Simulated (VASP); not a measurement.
# HfZrCN: response to an epitaxial strain

HfZrCN, R3m (no. 160), 12 atoms in the cell. LDA, relaxations at fixed in-plane lattice; PAW potentials Hf_pv, Zr_sv, N, C (LDA set).

## Input

INCAR.step1:
```
SYSTEM = HfZrCN
  PREC = Accurate
  ENCUT = 550
  EDIFF = 1E-7
  ISMEAR = 1
  SIGMA = 0.1
  LREAL = .FALSE.
  LASPH = .TRUE.
  NELM = 100
  ALGO = Normal
  LWAVE = .FALSE.
  LCHARG = .FALSE.
  GGA = CA
  IBRION = 2
  NSW = 40
  ISIF = 3
  EDIFFG = -0.01
  POTIM = 0.5
  KPAR = 8
```

INCAR.step2, as INCAR.step1 but for:
```
+ LATTICE_CONSTRAINTS = .FALSE. .FALSE. .TRUE.
```

KPOINTS:
```
k-points
0
Gamma
  10 10 2
```

POSCAR.step1:
```
HfZrCN
1.0
    3.2752143200      0.0000000000      0.0000000000
   -1.6376071600      2.8364188100      0.0000000000
    0.0000000000      0.0000000000     16.0848757200
Hf Zr N C
3 3 3 3
Direct
    0.6666666700      0.3333333300      0.3323763300
    0.3333333300      0.6666666700      0.6657096700
    0.0000000000      0.0000000000      0.9990430000
    0.3333333300      0.6666666700      0.1679656700
    0.0000000000      0.0000000000      0.5012990000
    0.6666666700      0.3333333300      0.8346323300
    0.6666666700      0.3333333300      0.0809333300
    0.3333333300      0.6666666700      0.4142666700
    0.0000000000      0.0000000000      0.7476000000
    0.0000000000      0.0000000000      0.2520590000
    0.6666666700      0.3333333300      0.5853923300
    0.3333333300      0.6666666700      0.9187256700
```

POSCAR.step2:
```
HfZrCN
1.0
    3.2239241496      0.0000000000      0.0000000000
   -1.6119620748      2.7920002192      0.0000000000
    0.0000000000      0.0000000000     15.7673265271
Hf Zr N C
3 3 3 3
Direct
    0.6666666700      0.3333333300      0.3328798048
    0.3333333300      0.6666666700      0.6662131448
    1.0000000000      1.0000000000      0.9995464748
    0.3333333300      0.6666666700      0.1673515112
    0.0000000000      0.0000000000      0.5006848412
    0.6666666700      0.3333333300      0.8340181712
    0.6666666700      0.3333333300      0.0814271270
    0.3333333300      0.6666666700      0.4147604670
    0.0000000000      0.0000000000      0.7480937970
    0.0000000000      0.0000000000      0.2516758870
    0.6666666700      0.3333333300      0.5850092170
    0.3333333300      0.6666666700      0.9183425570
```

POSCAR.step3:
```
HfZrCN
1.0
    3.1594456666      0.0000000000      0.0000000000
   -1.5797228333      2.7361602148      0.0000000000
    0.0000000000      0.0000000000     15.7673265271
Hf Zr N C
3 3 3 3
Direct
    0.6666666700      0.3333333300      0.3328798048
    0.3333333300      0.6666666700      0.6662131448
    1.0000000000      1.0000000000      0.9995464748
    0.3333333300      0.6666666700      0.1673515112
    0.0000000000      0.0000000000      0.5006848412
    0.6666666700      0.3333333300      0.8340181712
    0.6666666700      0.3333333300      0.0814271270
    0.3333333300      0.6666666700      0.4147604670
    0.0000000000      0.0000000000      0.7480937970
    0.0000000000      0.0000000000      0.2516758870
    0.6666666700      0.3333333300      0.5850092170
    0.3333333300      0.6666666700      0.9183425570
```

POSCAR.step4:
```
HfZrCN
1.0
    3.1916849081      0.0000000000      0.0000000000
   -1.5958424541      2.7640802170      0.0000000000
    0.0000000000      0.0000000000     15.7673265271
Hf Zr N C
3 3 3 3
Direct
    0.6666666700      0.3333333300      0.3328798048
    0.3333333300      0.6666666700      0.6662131448
    1.0000000000      1.0000000000      0.9995464748
    0.3333333300      0.6666666700      0.1673515112
    0.0000000000      0.0000000000      0.5006848412
    0.6666666700      0.3333333300      0.8340181712
    0.6666666700      0.3333333300      0.0814271270
    0.3333333300      0.6666666700      0.4147604670
    0.0000000000      0.0000000000      0.7480937970
    0.0000000000      0.0000000000      0.2516758870
    0.6666666700      0.3333333300      0.5850092170
    0.3333333300      0.6666666700      0.9183425570
```

POSCAR.step5:
```
HfZrCN
1.0
    3.2561633911      0.0000000000      0.0000000000
   -1.6280816955      2.8199202214      0.0000000000
    0.0000000000      0.0000000000     15.7673265271
Hf Zr N C
3 3 3 3
Direct
    0.6666666700      0.3333333300      0.3328798048
    0.3333333300      0.6666666700      0.6662131448
    1.0000000000      1.0000000000      0.9995464748
    0.3333333300      0.6666666700      0.1673515112
    0.0000000000      0.0000000000      0.5006848412
    0.6666666700      0.3333333300      0.8340181712
    0.6666666700      0.3333333300      0.0814271270
    0.3333333300      0.6666666700      0.4147604670
    0.0000000000      0.0000000000      0.7480937970
    0.0000000000      0.0000000000      0.2516758870
    0.6666666700      0.3333333300      0.5850092170
    0.3333333300      0.6666666700      0.9183425570
```

POSCAR.step6:
```
HfZrCN
1.0
    3.2884026326      0.0000000000      0.0000000000
   -1.6442013163      2.8478402236      0.0000000000
    0.0000000000      0.0000000000     15.7673265271
Hf Zr N C
3 3 3 3
Direct
    0.6666666700      0.3333333300      0.3328798048
    0.3333333300      0.6666666700      0.6662131448
    1.0000000000      1.0000000000      0.9995464748
    0.3333333300      0.6666666700      0.1673515112
    0.0000000000      0.0000000000      0.5006848412
    0.6666666700      0.3333333300      0.8340181712
    0.6666666700      0.3333333300      0.0814271270
    0.3333333300      0.6666666700      0.4147604670
    0.0000000000      0.0000000000      0.7480937970
    0.0000000000      0.0000000000      0.2516758870
    0.6666666700      0.3333333300      0.5850092170
    0.3333333300      0.6666666700      0.9183425570
```

Commands (each step's output is kept before the next begins):
```
cat potpaw_LDA.64/Hf_pv/POTCAR potpaw_LDA.64/Zr_sv/POTCAR potpaw_LDA.64/N/POTCAR potpaw_LDA.64/C/POTCAR > POTCAR
cp INCAR.step1 INCAR
cp POSCAR.step1 POSCAR
mpirun -np 8 vasp_std > vasp.out
# POSCAR: the relaxed cell with a and b scaled by 1
cp INCAR.step2 INCAR
cp POSCAR.step2 POSCAR
mpirun -np 8 vasp_std > vasp.out
# POSCAR: the relaxed cell with a and b scaled by 0.98
cp POSCAR.step3 POSCAR
mpirun -np 8 vasp_std > vasp.out
# POSCAR: the relaxed cell with a and b scaled by 0.99
cp POSCAR.step4 POSCAR
mpirun -np 8 vasp_std > vasp.out
# POSCAR: the relaxed cell with a and b scaled by 1.01
cp POSCAR.step5 POSCAR
mpirun -np 8 vasp_std > vasp.out
# POSCAR: the relaxed cell with a and b scaled by 1.02
cp POSCAR.step6 POSCAR
mpirun -np 8 vasp_std > vasp.out
```

## Result

- d ln c / d ln a, c relaxed at each in-plane lattice: -0.66
- Biaxial modulus (GPa): 560

Cells held at set in-plane strains, c relaxed:

| In-plane strain (%) | c (Å) | In-plane stress (GPa, compression positive) | Energy (meV/atom) |
|---|---|---|---|
| -2.0 | 15.9856 | 11.76 | 17.5 |
| -1.0 | 15.8765 | 5.72 | 4.5 |
| 0.0 | 15.7673 | 0.01 | 0.0 |
| 1.0 | 15.6685 | -5.49 | 3.9 |
| 2.0 | 15.5717 | -10.65 | 15.8 |

Limits: a metal's c can move with the k mesh, which wasn't varied here.

VASP 6.6.1 took 1364 s on 8 cores (Intel Xeon Platinum 8488C (Sapphire Rapids)), a shared host.
